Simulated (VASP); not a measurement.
## A VASP 6.6.1 single-point calculation on RbIO$_{3}$

INCAR

```
NBANDS = 21
LWAVE = .FALSE.
NELM = 120
EDIFF = 1E-7
IBRION = -1
LREAL = .FALSE.
NSW = 0
GGA = RP
LCHARG = .FALSE.
PREC = Accurate
ISMEAR = -1
ENCUT = 520
SIGMA = 0.02
LASPH = .TRUE.
ISIF = 2
```

KPOINTS

```
KPOINTS created by Atomic Simulation Environment
0
Gamma
6 6 6
0 0 0
```

POSCAR

```
Rb I  O
 1.0000000000000000
     3.0869576767617835    1.7822558456131274    2.7379184225941824
    -3.0869576767617835    1.7822558456131274    2.7379184225941824
     0.0000000000000000   -3.5645116913530650    2.7379184225116346
 Rb  I   O
   1   1   3
Cartesian
 -0.0000000000000001 -0.0000000000646408  4.1869232464221247
  0.0000000000000000  0.0000000000000899 -0.0058206516479781
 -1.7019960196772694  0.9826478600914871  1.8690765192631524
 -0.0000000000000000 -1.9652957202695427  1.8690765192176395
  1.7019960196772694  0.9826478600914871  1.8690765192631524
```

The recommended PBE PAW datasets give the neutral cell 34 valence electrons.

Command

```
mpirun -np 1 vasp_std
```

OSZICAR

```
N       E                     dE             d eps       ncg     rms          rms(c)
DAV:   1     0.224953590052E+03    0.22495E+03   -0.17021E+04  1344   0.145E+03
DAV:   2    -0.125934777142E+02   -0.23755E+03   -0.23007E+03  1864   0.307E+02
DAV:   3    -0.263385017387E+02   -0.13745E+02   -0.13689E+02  1868   0.800E+01
DAV:   4    -0.266649509628E+02   -0.32645E+00   -0.32610E+00  2084   0.976E+00
DAV:   5    -0.266702267003E+02   -0.52757E-02   -0.52754E-02  1693   0.101E+00    0.332E+01
DAV:   6    -0.203836388383E+02    0.62866E+01   -0.27566E+01  1392   0.356E+01    0.147E+01
DAV:   7    -0.204147618653E+02   -0.31123E-01   -0.22915E+00  1649   0.103E+01    0.131E+01
DAV:   8    -0.203981794160E+02    0.16582E-01   -0.88945E-02  1660   0.217E+00    0.897E+00
DAV:   9    -0.203998215553E+02   -0.16421E-02   -0.54242E-02  1619   0.200E+00    0.884E-01
DAV:  10    -0.203996372188E+02    0.18434E-03   -0.68410E-03  1624   0.564E-01    0.131E+00
DAV:  11    -0.204001145171E+02   -0.47730E-03   -0.11186E-03  1650   0.254E-01    0.574E-01
DAV:  12    -0.204002653536E+02   -0.15084E-03   -0.18555E-04  1634   0.102E-01    0.160E-01
DAV:  13    -0.204002761081E+02   -0.10755E-04   -0.93308E-05  1716   0.770E-02    0.720E-02
DAV:  14    -0.204002753050E+02    0.80313E-06   -0.89096E-06  1672   0.213E-02    0.384E-02
DAV:  15    -0.204002755435E+02   -0.23848E-06   -0.16094E-06  1619   0.102E-02    0.278E-02
DAV:  16    -0.204002758547E+02   -0.31123E-06   -0.67151E-08  1155   0.197E-03    0.167E-02
DAV:  17    -0.204002762602E+02   -0.40552E-06   -0.98761E-08  1117   0.244E-03    0.180E-03
DAV:  18    -0.204002762444E+02    0.15860E-07   -0.15406E-08  1112   0.913E-04
   1 F= -.20400276E+02 E0= -.20400276E+02  d E =-.152348E-12
```

From OUTCAR

```
k-points           NKPTS =     32   k-points in BZ     NKDIM =     32   number of bands    NBANDS=     21

   NELECT =      34.0000    total number of electrons

   dimension x,y,z NGX =    36 NGY =   36 NGZ =   36
   dimension x,y,z NGXF=    72 NGYF=   72 NGZF=   72

  energy-cutoff  :      520.00
  volume of cell :       90.38
      direct lattice vectors                 reciprocal lattice vectors
     3.086957677  1.782255846  2.737918423     0.161971770  0.093514445  0.121746992
    -3.086957677  1.782255846  2.737918423    -0.161971770  0.093514445  0.121746992
     0.000000000 -3.564511691  2.737918423     0.000000000 -0.187028890  0.121746992

 k-points in reciprocal lattice and weights: KPOINTS created by Atomic Simulation Env
   0.00000000  0.00000000  0.00000000       0.005
   0.16666667 -0.00000000  0.00000000       0.028
   0.33333333  0.00000000 -0.00000000       0.028
   0.50000000 -0.00000000 -0.00000000       0.014
   0.16666667  0.16666667  0.00000000       0.028
   0.33333333  0.16666667  0.00000000       0.056
   0.50000000  0.16666667  0.00000000       0.056
  -0.33333333  0.16666667  0.00000000       0.056
   ...

 E-fermi :   2.8022

 k-point     1 :       0.0000    0.0000    0.0000
  band No.  band energies     occupation
      1     -22.4444      2.00000
      2     -18.1445      2.00000
      3     -15.1615      2.00000
      4     -15.1615      2.00000
      5      -7.2633      2.00000
      6      -6.5961      2.00000
      7      -6.5961      2.00000
      8      -6.5346      2.00000
      9      -3.8830      2.00000
     10      -3.8830      2.00000
     11      -3.7524      2.00000
     12       0.4048      2.00000
     13       0.4048      2.00000
     14       0.6882      2.00000
     15       0.8630      2.00000
     16       0.8630      2.00000
     17       1.0111      2.00000
     18       7.8215      0.00000
     19       8.8512      0.00000
     20       8.8512      0.00000
     21       9.7057      0.00000

 k-point     2 :       0.1667   -0.0000    0.0000
  band No.  band energies     occupation
      1     -22.4406      2.00000
      2     -18.1125      2.00000
      3     -15.2203      2.00000
      4     -15.1596      2.00000
      5      -7.5168      2.00000
      6      -6.6062      2.00000
      7      -6.5827      2.00000
      8      -6.5362      2.00000
      9      -3.9557      2.00000
     10      -3.8762      2.00000
     11      -3.1273      2.00000
     12       0.3471      2.00000
     13       0.3672      2.00000
     14       0.5487      2.00000
     15       0.8290      2.00000
     16       0.9318      2.00000
     17       0.9873      2.00000
     18       7.9111      0.00000
     19       8.4738      0.00000
     20       8.7076      0.00000
     21       9.7795      0.00000

 ...

  Total        4.9062776      4.9062776      2.9882356      0.0000000      0.0000000      0.0000000
  in kB       86.9741563     86.9741563     52.9728005      0.0000000      0.0000000      0.0000000
  external PRESSURE =      75.6403710 kB  Pullay stress =       0.0000000 kB

 POSITION                                       TOTAL-FORCE (eV/Angst)
 -----------------------------------------------------------------------------------
      0.00000     -0.00000      4.18692         0.000000     -0.000000      0.033705
      0.00000     -0.00000      8.20793         0.000000     -0.000000      0.827769
     -1.70200      0.98265      1.86908         0.523930     -0.302491     -0.287158
      0.00000     -1.96530      1.86908         0.000000      0.604982     -0.287158
      1.70200      0.98265      1.86908        -0.523930     -0.302491     -0.287158
 -----------------------------------------------------------------------------------
    total drift:                               -0.000000      0.000000      0.000217

  FREE ENERGIE OF THE ION-ELECTRON SYSTEM (eV)
  ---------------------------------------------------
  free  energy   TOTEN  =       -20.4002762444 eV

  energy  without entropy=      -20.4002762444  energy(sigma->0) =      -20.40027624
```

It converged. Results: gap between bands v and c on the k mesh 2.51 eV; least direct gap on the k mesh 2.51 eV; pressure 7.6 GPa; largest force 0.83 eV/Å. Band v is the last that the valence electrons fill when counted band by band, and c is the next.

On sound settings PBE gives a gap of 2.46 eV on its mesh and a pressure of 4.8 GPa for the intended cell.

The run took about 61 s on one core of a shared host (Intel Xeon Platinum 8488C) and held 0.24 GiB at most.
